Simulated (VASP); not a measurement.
# Mn5Ge3 with r2SCAN + rVV10: from relaxation to properties

How well does r2SCAN + rVV10 reproduce what experiment finds for Mn5Ge3? The cell is relaxed first, and properties follow on it. The steps: full relaxation (r2SCAN + rVV10), second relaxation, density, ELF and potential (r2SCAN + rVV10), band structure (r2SCAN + rVV10), density of states (r2SCAN + rVV10), electric field gradients (r2SCAN + rVV10), volume scan with r2SCAN + rVV10, fit for r2SCAN + rVV10 and bands along the symmetry lines (r2SCAN + rVV10), changed input. The start is a computed cell from the Materials Project.

Main program and level: VASP 6.6.1; r2SCAN with rVV10, spin-polarised from a ferromagnetic start; plane waves and PAW (Mn_pv, Ge_d).

**What experiment says.**

For Mn5Ge3, hexagonal D8_8 (Mn5Si3 type) (Ge self-flux single crystal, Ge-rich), “Coexistence of large anomalous Hall effect and topological magnetic skyrmions in a Weyl nodal ring ferromagnet Mn5Ge3” (2024, arxiv:2408.00363) gives, by X-ray diffraction, Rietveld refinement: lattice constant a (a of hexagonal cell) 7.19883 Å [Ge-rich single crystal (excess Ge on 2b sites); room-temperature XRD; value quoted in the …]; lattice constant c (c of hexagonal cell) 5.05576 Å [Ge-rich single crystal (excess Ge on 2b sites); room-temperature XRD; value quoted in the …].

## 1. The starting structure

Before any relaxation, the start is as follows. The structure is hexagonal, space group P6_3/mcm (No. 193). The conventional cell has a = 7.200 Å, b = 7.200 Å, c = 4.998 Å, α = 90.00°, β = 90.00°, γ = 120.00°. Nearest to Mn lie 5 Ge at 2.48 to 2.73 Å. Nearest to Mn lie 2 Mn at 2.50 Å and 6 Ge at 2.54 Å. Nearest to Ge lie 9 Mn at 2.48 to 2.73 Å. Farther neighbours are not listed.

Structure file:

```
Mn Ge
1.0
     7.19969    0.00000    0.00000
    -3.59984    6.23511    0.00000
     0.00000    0.00000    4.99794
Mn Ge
10 6
Direct
  0.24142 0.24142 0.75000
  0.00000 0.75858 0.75000
  0.75858 0.00000 0.75000
  0.24142 0.00000 0.25000
  0.33333 0.66667 0.00000
  0.75858 0.75858 0.25000
  0.66667 0.33333 0.00000
  0.00000 0.24142 0.25000
  0.33333 0.66667 0.50000
  0.66667 0.33333 0.50000
  0.60556 0.00000 0.25000
  0.60556 0.60556 0.75000
  0.00000 0.60556 0.25000
  0.00000 0.39444 0.75000
  0.39444 0.39444 0.25000
  0.39444 0.00000 0.75000
```

## 2. Full relaxation (r2SCAN + rVV10)

Properties are meant for the cell that this level of theory prefers, so cell and atoms are relaxed first (ISIF = 3) until forces and stress are small; EDIFFG sets the threshold. r2SCAN adds the kinetic-energy density, costs more than a GGA and is run with LASPH. LUSE_VDW switches on a nonlocal correlation term for dispersion.

The input, INCAR:

```
SYSTEM = Mn5Ge3
PREC = Accurate
ENCUT = 410
EDIFF = 1E-06
NELM = 100
ISMEAR = 1
SIGMA = 0.2
LREAL = .FALSE.
ALGO = Normal
METAGGA = R2SCAN
LUSE_VDW = .TRUE.
IVDW_NL = 2
BPARAM = 11.95
CPARAM = 0.0093
LASPH = .TRUE.
NBANDS = 164
ISPIN = 2
MAGMOM = 4 4 4 4 4 4 4 4 4 4 0 0 0 0 0 0
LMAXMIX = 4
LORBIT = 11
LWAVE = .FALSE.
LCHARG = .FALSE.
KPAR = 4
NCORE = 2
IBRION = 2
NSW = 60
ISIF = 3
EDIFFG = -0.01
```

The input, POSCAR:

```
Mn5Ge3
1.0
    7.1996863594      0.0000000000      0.0000000000
   -3.5998431797      6.2351112865      0.0000000000
    0.0000000000      0.0000000000      4.9979406806
Mn Ge
10 6
Direct
    0.2414158300      0.2414158300      0.7500000000
    0.0000000000      0.7585841600      0.7500000000
    0.7585841600      0.0000000000      0.7500000000
    0.2414158300      0.0000000000      0.2500000000
    0.3333333300      0.6666666700      0.0000000000
    0.7585841600      0.7585841600      0.2500000000
    0.6666666700      0.3333333300      0.0000000000
    0.0000000000      0.2414158300      0.2500000000
    0.3333333300      0.6666666700      0.5000000000
    0.6666666700      0.3333333300      0.5000000000
    0.6055564300      0.0000000000      0.2500000000
    0.6055564300      0.6055564300      0.7500000000
    0.0000000000      0.6055564300      0.2500000000
    0.0000000000      0.3944435700      0.7500000000
    0.3944435700      0.3944435700      0.2500000000
    0.3944435700      0.0000000000      0.7500000000
```

The input, KPOINTS:

```
Automatic mesh
0
Gamma
3 3 4
0 0 0
```

Potentials, in the order of the species: Mn_pv and Ge_d (PBE family, release 64).

Started as:

```bash
$ mpirun -np 8 vasp_std
```

The program printed:

```text
[banner, memory and clock lines left out]
running    8 mpi-ranks, on    1 nodes
 distrk:  each k-point on    2 cores,    4 groups
 distr:  one band on    2 cores,    1 groups

 POSCAR found type information on POSCAR MnGe
 POSCAR found :  2 types and      16 ions
|                                                                             |
|               ----> ADVICE to this user running VASP <----                  |
|                                                                             |
|     You have switched on vdW-DFT.                                           |
|     This routine was written and supplied by Jiri Klimes. We recommend      |
|     that you carefully read and cite the following publications:            |
|       J. Klimes, D.R. Bowler, A. Michelides                                 |
|          J. Phys.: Cond Matt. 22 022201 (2010)                              |
|       J. Klimes, D.R. Bowler, A. Michelides                                 |
|          Phys. Rev. B. 83, 195131 (2011)                                    |
|     and references therein.                                                 |
|                                                                             |

|                                                                             |
|               ----> ADVICE to this user running VASP <----                  |
|                                                                             |
|     You enforced a specific xc type in the INCAR file but a different       |
|     [... a line on the potential file left out ...]
|     I HOPE YOU KNOW WHAT YOU ARE DOING!                                     |
|                                                                             |

 LDA part: xc-table for (None), standard interpolation
 POSCAR, INCAR and KPOINTS ok, starting setup
 FFT: planning ... GRIDC
 FFT: planning ... GRID_SOFT
 FFT: planning ... GRID
 WAVECAR not read
 entering main loop
       N       E                     dE             d eps       ncg     rms          rms(c)
Total rVV10 correction in eV:      5.5849536   219.4640394
Total rVV10 correction in eV:      5.5849536   219.4640394
Total rVV10 correction in eV:      5.5849536   219.4640394
Total rVV10 correction in eV:      5.5849536   219.4640394
DAV:   1     0.274206448338E+04    0.27421E+04   -0.76371E+04  7168   0.286E+03
DAV:   2     0.301355961824E+03   -0.24407E+04   -0.22736E+04  5904   0.744E+02
DAV:   3    -0.221472735460E+03   -0.52283E+03   -0.47110E+03  5916   0.237E+02
DAV:   4    -0.266168400317E+03   -0.44696E+02   -0.43533E+02  6360   0.758E+01
DAV:   5    -0.267440360951E+03   -0.12720E+01   -0.12694E+01  6320   0.150E+01    0.429E+01
Total rVV10 correction in eV:      5.3413490   219.4640352
Total rVV10 correction in eV:      5.3413490   219.4640352
Total rVV10 correction in eV:      5.3413490   219.4640352
Total rVV10 correction in eV:      5.3413490   219.4640352
DAV:   6    -0.232516662384E+03    0.34924E+02   -0.89616E+01  6320   0.474E+01    0.398E+01
Total rVV10 correction in eV:      5.3927933   219.4640321
Total rVV10 correction in eV:      5.3927933   219.4640321
Total rVV10 correction in eV:      5.3927933   219.4640321
Total rVV10 correction in eV:      5.3927933   219.4640321
DAV:   7    -0.233662668333E+03   -0.11460E+01   -0.28417E+01  6324   0.342E+01    0.315E+01
Total rVV10 correction in eV:      5.4038618   219.4640312
Total rVV10 correction in eV:      5.4038618   219.4640312
Total rVV10 correction in eV:      5.4038618   219.4640312
Total rVV10 correction in eV:      5.4038618   219.4640312
DAV:   8    -0.228439048990E+03    0.52236E+01   -0.10720E+01  6248   0.202E+01    0.116E+01
Total rVV10 correction in eV:      5.3894425   219.4640333
Total rVV10 correction in eV:      5.3894425   219.4640333
Total rVV10 correction in eV:      5.3894425   219.4640333
Total rVV10 correction in eV:      5.3894425   219.4640333
DAV:   9    -0.229120970854E+03   -0.68192E+00   -0.19675E+00  6232   0.515E+00    0.603E+00
Total rVV10 correction in eV:      5.3676996   219.4640330
Total rVV10 correction in eV:      5.3676996   219.4640330
Total rVV10 correction in eV:      5.3676996   219.4640330
Total rVV10 correction in eV:      5.3676996   219.4640330
DAV:  10    -0.229079373278E+03    0.41598E-01   -0.65951E-01  6364   0.325E+00    0.320E+00
Total rVV10 correction in eV:      5.3664754   219.4640329
Total rVV10 correction in eV:      5.3664754   219.4640329
Total rVV10 correction in eV:      5.3664754   219.4640329
Total rVV10 correction in eV:      5.3664754   219.4640329
DAV:  11    -0.229186547029E+03   -0.10717E+00   -0.99513E-02  6196   0.124E+00    0.158E+00
Total rVV10 correction in eV:      5.3656258   219.4640330
Total rVV10 correction in eV:      5.3656258   219.4640330
Total rVV10 correction in eV:      5.3656258   219.4640330
Total rVV10 correction in eV:      5.3656258   219.4640330
DAV:  12    -0.229205441042E+03   -0.18894E-01   -0.22776E-02  6360   0.820E-01    0.531E-01
Total rVV10 correction in eV:      5.3654015   219.4640329
Total rVV10 correction in eV:      5.3654015   219.4640329
Total rVV10 correction in eV:      5.3654015   219.4640329
Total rVV10 correction in eV:      5.3654015   219.4640329
DAV:  13    -0.229208645071E+03   -0.32040E-02   -0.91793E-03  6208   0.276E-01    0.289E-01
Total rVV10 correction in eV:      5.3652785   219.4640329
Total rVV10 correction in eV:      5.3652785   219.4640329
Total rVV10 correction in eV:      5.3652785   219.4640329
Total rVV10 correction in eV:      5.3652785   219.4640329
DAV:  14    -0.229208920504E+03   -0.27543E-03   -0.16094E-03  6432   0.153E-01    0.116E-01
Total rVV10 correction in eV:      5.3658290   219.4640329
Total rVV10 correction in eV:      5.3658290   219.4640329
Total rVV10 correction in eV:      5.3658290   219.4640329
Total rVV10 correction in eV:      5.3658290   219.4640329
DAV:  15    -0.229208993142E+03   -0.72638E-04   -0.40257E-04  6448   0.802E-02    0.619E-02
Total rVV10 correction in eV:      5.3660593   219.4640329
Total rVV10 correction in eV:      5.3660593   219.4640329
Total rVV10 correction in eV:      5.3660593   219.4640329
Total rVV10 correction in eV:      5.3660593   219.4640329
DAV:  16    -0.229209078323E+03   -0.85181E-04   -0.12824E-04  6128   0.423E-02    0.353E-02
Total rVV10 correction in eV:      5.3660615   219.4640329
Total rVV10 correction in eV:      5.3660615   219.4640329
Total rVV10 correction in eV:      5.3660615   219.4640329
Total rVV10 correction in eV:      5.3660615   219.4640329
DAV:  17    -0.229209092387E+03   -0.14063E-04   -0.89830E-06  5352   0.141E-02    0.159E-02
Total rVV10 correction in eV:      5.3660607   219.4640329
[...]
Total rVV10 correction in eV:      5.3067413   219.4640380
Total rVV10 correction in eV:      5.3067413   219.4640380
Total rVV10 correction in eV:      5.3067413   219.4640380
Total rVV10 correction in eV:      5.3067413   219.4640380
DAV:   3    -0.229654810177E+03    0.20439E+00   -0.14569E+00  6492   0.957E+00    0.698E+00
Total rVV10 correction in eV:      5.3087321   219.4640385
Total rVV10 correction in eV:      5.3087321   219.4640385
Total rVV10 correction in eV:      5.3087321   219.4640385
Total rVV10 correction in eV:      5.3087321   219.4640385
DAV:   4    -0.229344880945E+03    0.30993E+00   -0.54905E-01  6416   0.600E+00    0.329E+00
Total rVV10 correction in eV:      5.3098430   219.4640383
Total rVV10 correction in eV:      5.3098430   219.4640383
Total rVV10 correction in eV:      5.3098430   219.4640383
Total rVV10 correction in eV:      5.3098430   219.4640383
DAV:   5    -0.229266314911E+03    0.78566E-01   -0.12697E-01  6652   0.217E+00    0.133E+00
Total rVV10 correction in eV:      5.3087855   219.4640383
Total rVV10 correction in eV:      5.3087855   219.4640383
Total rVV10 correction in eV:      5.3087855   219.4640383
Total rVV10 correction in eV:      5.3087855   219.4640383
DAV:   6    -0.229238706971E+03    0.27608E-01   -0.46416E-02  6732   0.851E-01    0.510E-01
Total rVV10 correction in eV:      5.3105218   219.4640383
Total rVV10 correction in eV:      5.3105218   219.4640383
Total rVV10 correction in eV:      5.3105218   219.4640383
Total rVV10 correction in eV:      5.3105218   219.4640383
DAV:   7    -0.229237553990E+03    0.11530E-02   -0.70725E-03  6812   0.482E-01    0.247E-01
Total rVV10 correction in eV:      5.3111214   219.4640383
Total rVV10 correction in eV:      5.3111214   219.4640383
Total rVV10 correction in eV:      5.3111214   219.4640383
Total rVV10 correction in eV:      5.3111214   219.4640383
DAV:   8    -0.229237882536E+03   -0.32855E-03   -0.65266E-04  6372   0.109E-01    0.117E-01
Total rVV10 correction in eV:      5.3114151   219.4640383
Total rVV10 correction in eV:      5.3114151   219.4640383
Total rVV10 correction in eV:      5.3114151   219.4640383
Total rVV10 correction in eV:      5.3114151   219.4640383
DAV:   9    -0.229237827348E+03    0.55188E-04   -0.94833E-05  6972   0.562E-02    0.478E-02
Total rVV10 correction in eV:      5.3114787   219.4640383
Total rVV10 correction in eV:      5.3114787   219.4640383
Total rVV10 correction in eV:      5.3114787   219.4640383
Total rVV10 correction in eV:      5.3114787   219.4640383
DAV:  10    -0.229237815099E+03    0.12250E-04   -0.42615E-05  6252   0.390E-02    0.126E-02
Total rVV10 correction in eV:      5.3114812   219.4640383
Total rVV10 correction in eV:      5.3114812   219.4640383
Total rVV10 correction in eV:      5.3114812   219.4640383
Total rVV10 correction in eV:      5.3114812   219.4640383
DAV:  11    -0.229237795651E+03    0.19448E-04   -0.42206E-06  5532   0.904E-03    0.583E-03
Total rVV10 correction in eV:      5.3114804   219.4640383
Total rVV10 correction in eV:      5.3114804   219.4640383
Total rVV10 correction in eV:      5.3114804   219.4640383
Total rVV10 correction in eV:      5.3114804   219.4640383
DAV:  12    -0.229237791629E+03    0.40213E-05   -0.11299E-06  3900   0.396E-03    0.205E-03
Total rVV10 correction in eV:      5.3114810   219.4640383
Total rVV10 correction in eV:      5.3114810   219.4640383
Total rVV10 correction in eV:      5.3114810   219.4640383
Total rVV10 correction in eV:      5.3114810   219.4640383
DAV:  13    -0.229237787768E+03    0.38614E-05   -0.11799E-07  3084   0.150E-03    0.861E-04
Total rVV10 correction in eV:      5.3114814   219.4640383
Total rVV10 correction in eV:      5.3114814   219.4640383
Total rVV10 correction in eV:      5.3114814   219.4640383
Total rVV10 correction in eV:      5.3114814   219.4640383
DAV:  14    -0.229237786821E+03    0.94699E-06   -0.33261E-08  3072   0.769E-04
Total rVV10 correction in eV:      5.3114816   219.4640383
Total rVV10 correction in eV:      5.3114816   219.4640383
Total rVV10 correction in eV:      5.3114816   219.4640383
Total rVV10 correction in eV:      5.3114816   219.4640383
Total rVV10 correction in eV:      5.3114821   219.4640383
Total rVV10 correction in eV:      5.3114821   219.4640383
Total rVV10 correction in eV:      5.3114821   219.4640383
Total rVV10 correction in eV:      5.3114821   219.4640383
   2 F= -.22923779E+03 E0= -.22923368E+03  d E =-.287092E-01  mag=    30.2589
[...]
3 F= -.22924064E+03 E0= -.22923738E+03  d E =-.315644E-01  mag=    30.4319
[...]
4 F= -.22924064E+03 E0= -.22923744E+03  d E =-.315602E-01  mag=    30.4438
[...]
5 F= -.22924084E+03 E0= -.22923762E+03  d E =-.204489E-03  mag=    30.4360
 trial-energy change:   -0.000204  1 .order   -0.000221   -0.000315   -0.000128
 step:   1.6063(harm=  1.6063)  dis= 0.00223  next Energy=  -229.240903 (dE=-0.265E-03)
 bond charge predicted
       N       E                     dE             d eps       ncg     rms          rms(c)
Total rVV10 correction in eV:      5.3243051   219.4640382
Total rVV10 correction in eV:      5.3243051   219.4640382
Total rVV10 correction in eV:      5.3243051   219.4640382
Total rVV10 correction in eV:      5.3243051   219.4640382
DAV:   1    -0.229240617394E+03    0.22423E-03   -0.28512E-02  9072   0.106E+00    0.833E-02
Total rVV10 correction in eV:      5.3241876   219.4640389
Total rVV10 correction in eV:      5.3241876   219.4640389
Total rVV10 correction in eV:      5.3241876   219.4640389
Total rVV10 correction in eV:      5.3241876   219.4640389
DAV:   2    -0.229240988788E+03   -0.37139E-03   -0.28550E-03  6256   0.189E-01    0.717E-02
Total rVV10 correction in eV:      5.3241827   219.4640389
Total rVV10 correction in eV:      5.3241827   219.4640389
Total rVV10 correction in eV:      5.3241827   219.4640389
Total rVV10 correction in eV:      5.3241827   219.4640389
DAV:   3    -0.229240974388E+03    0.14400E-04   -0.21224E-04  6300   0.880E-02    0.459E-02
Total rVV10 correction in eV:      5.3241828   219.4640389
Total rVV10 correction in eV:      5.3241828   219.4640389
Total rVV10 correction in eV:      5.3241828   219.4640389
Total rVV10 correction in eV:      5.3241828   219.4640389
DAV:   4    -0.229240952166E+03    0.22222E-04   -0.19191E-05  5964   0.330E-02    0.160E-02
Total rVV10 correction in eV:      5.3241706   219.4640389
Total rVV10 correction in eV:      5.3241706   219.4640389
Total rVV10 correction in eV:      5.3241706   219.4640389
Total rVV10 correction in eV:      5.3241706   219.4640389
DAV:   5    -0.229240953995E+03   -0.18290E-05   -0.38395E-06  5352   0.996E-03    0.998E-03
Total rVV10 correction in eV:      5.3241680   219.4640389
Total rVV10 correction in eV:      5.3241680   219.4640389
Total rVV10 correction in eV:      5.3241680   219.4640389
Total rVV10 correction in eV:      5.3241680   219.4640389
DAV:   6    -0.229240941792E+03    0.12203E-04   -0.11187E-06  3956   0.760E-03    0.355E-03
Total rVV10 correction in eV:      5.3241717   219.4640389
Total rVV10 correction in eV:      5.3241717   219.4640389
Total rVV10 correction in eV:      5.3241717   219.4640389
Total rVV10 correction in eV:      5.3241717   219.4640389
DAV:   7    -0.229240942230E+03   -0.43847E-06   -0.61214E-07  3028   0.402E-03
Total rVV10 correction in eV:      5.3241732   219.4640389
Total rVV10 correction in eV:      5.3241732   219.4640389
Total rVV10 correction in eV:      5.3241732   219.4640389
Total rVV10 correction in eV:      5.3241732   219.4640389
Total rVV10 correction in eV:      5.3241725   219.4640389
Total rVV10 correction in eV:      5.3241725   219.4640389
Total rVV10 correction in eV:      5.3241725   219.4640389
Total rVV10 correction in eV:      5.3241725   219.4640389
   6 F= -.22924094E+03 E0= -.22923771E+03  d E =-.304363E-03  mag=    30.4306
 curvature:  -0.77 expect dE=-0.295E-04 dE for cont linesearch -0.132E-08
 trial: gam= 0.00689 g(F)=  0.161E-06 g(S)=  0.379E-04 ort =-0.738E-06 (trialstep = 0.108E+01)
 search vector abs. value=  0.380E-04
 reached required accuracy - stopping structural energy minimisation
```

Elapsed: 16 min, on 8 MPI ranks of Intel Xeon 6975P-C (Granite Rapids), shared host; peak memory 4.3 GiB; 1.7 h of CPU time.

Lines that name or quote the potential files are left out of all logs, and their timing lines are given in words.

[end of part 1 of 11]

[Lines on the potential files, build, host, timing and source positions are cut from VASP's logs without a mark.]

[Logs are printed without paths, hosts, clocks, repeated set-up lines and the standing remarks that a program may print on its own settings, such as how far it seeks lower states.]

[Hosts, paths, dates, database ids (printed as entryN), source tags and the programs' standing remarks are cut or masked in the printed files.]

[A measured line is paired with the nearest computed mode of its activity, which favours agreement.]

[In band tables of VASP the shares of atoms and orbitals are scaled to a sum of 1 inside the atoms' spheres.]
